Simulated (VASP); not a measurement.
Write the native input for VASP 6.6.1 that does the following.

* Task: single point
* Functional: PBEsol
* Potentials or basis: VASP PAW PBE potentials, release 64 (Cs_sv, Pt)
* Cutoff: 520 eV
* k mesh: 6 × 6 × 2
* Occupations: gaussian, width 0.1 eV
* Spin: no spin polarisation
* Dipole correction: no
* Further INCAR settings: ALGO = Fast; EDIFF = 1e-07; NBANDS = 37

The structure of Cs2Pt lies in POSCAR:

```
Cs2Pt
1.0
    5.8071445703      0.0000000000      0.0000000000
   -2.9035722852      5.0291347214      0.0000000000
    0.0000000000      0.0000000000      7.8972890900
Cs Pt
4 2
Direct
    0.6666666700      0.3333333300      0.2500000000
    0.3333333300      0.6666666700      0.7500000000
    0.0000000000      0.0000000000      0.0000000000
    0.0000000000      0.0000000000      0.5000000000
    0.6666666700      0.3333333300      0.7500000000
    0.3333333300      0.6666666700      0.2500000000
```

The cell comes from a database or a generator and needn't be the stable form of this composition.

These files were run (other wordings do the same):

INCAR

```
SYSTEM = Cs2Pt
PREC = Accurate
ENCUT = 520
EDIFF = 1E-7
ISMEAR = 0
SIGMA = 0.1
LREAL = .False.
LASPH = .True.
NELM = 100
ALGO = Fast
ISIF = 2
LWAVE = .False.
LCHARG = .True.
GGA = PS
LELF = .True.
LVHAR = .True.
NBANDS = 37
```

KPOINTS

```
regular mesh
0
Gamma
  6 6 2
  0 0 0
```

Potentials or basis: VASP PAW PBE potentials, release 64 (Cs_sv, Pt).

Run with:

```sh
$ cat potpaw_PBE.64/Cs_sv/POTCAR potpaw_PBE.64/Pt/POTCAR > POTCAR
$ mpirun -np 1 vasp_std > vasp.out
```

Results of the run:

The pressure is -1.2 GPa and the band gap on the k mesh is 1.69 eV, indirect (least direct gap 1.74 eV).

Caveat: the PAW data sets were made with another functional, which shifts forces and pressure a little; spin-orbit coupling is left out, which moves the levels of the heavy elements.

Wall time 2.2 min on 1 thread of Intel(R) Xeon(R) Platinum 8375C CPU @ 2.90GHz (Ice Lake), with other jobs on the host, peak memory 0.4 GiB.
